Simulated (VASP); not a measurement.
LaIn under changes of volume

One of the cells (31.529 Å³/atom); the others are scaled copies at fixed shape and fractional positions:

```
La In
1.0
     3.98026    0.00000    0.00000
     0.00000    3.98026    0.00000
     0.00000    0.00000    3.98026
La In
1 1
Direct
  0.50000 0.50000 0.50000
  0.00000 0.00000 0.00000
```

The cell comes from a database or a generator and needn't be the stable form of this composition.

```yaml
Program: VASP 6.6.1
Functional: PBE
Potentials_or_basis: VASP PAW PBE potentials, release 64 (La, In_d)
Cutoff: 520 eV
k_mesh: 7 × 7 × 7
Occupations: fermi-dirac, width 0.05 eV
Spin: no spin polarisation
```

| volume (Å³/atom) | energy over the lowest point (meV/atom) | pressure (GPa) |
| --- | --- | --- |
| 29.056 | ? | ? |
| 29.674 | 10.42 | 2.5 |
| 30.292 | 2.87 | 1.3 |
| 31.529 | 0.00 | -0.6 |
| 32.147 | 3.93 | -1.5 |
| 32.765 | 10.98 | -2.2 |

Task: What does the run at 29.056 Å³/atom give?

Result: Energy over the lowest point 22.62 meV/atom; pressure 3.8 GPa.

Worked out: A Birch-Murnaghan fit of order 3 (a polynomial in V^(-2/3)) to the other rows has its minimum at 31.14 Å³/atom with B0 = V·E''(V) = 48 GPa and B' = 4.0. It gives 22.63 meV/atom at 29.056 Å³/atom, against the run's 22.62, and -dE/dV = 3.8 GPa, against 3.8.

Energies are extrapolated to zero smearing.

Cost: 6 timed runs behind this (PBE equation of state; inputs of 2 atoms) took 14 to 18 s of wall time each (median 15 s), on one MPI rank of AMD EPYC 9R45 (Zen 5). Launch command: `mpirun -np 1 vasp_std > vasp.out`. The hosts were shared, so the times are rough.
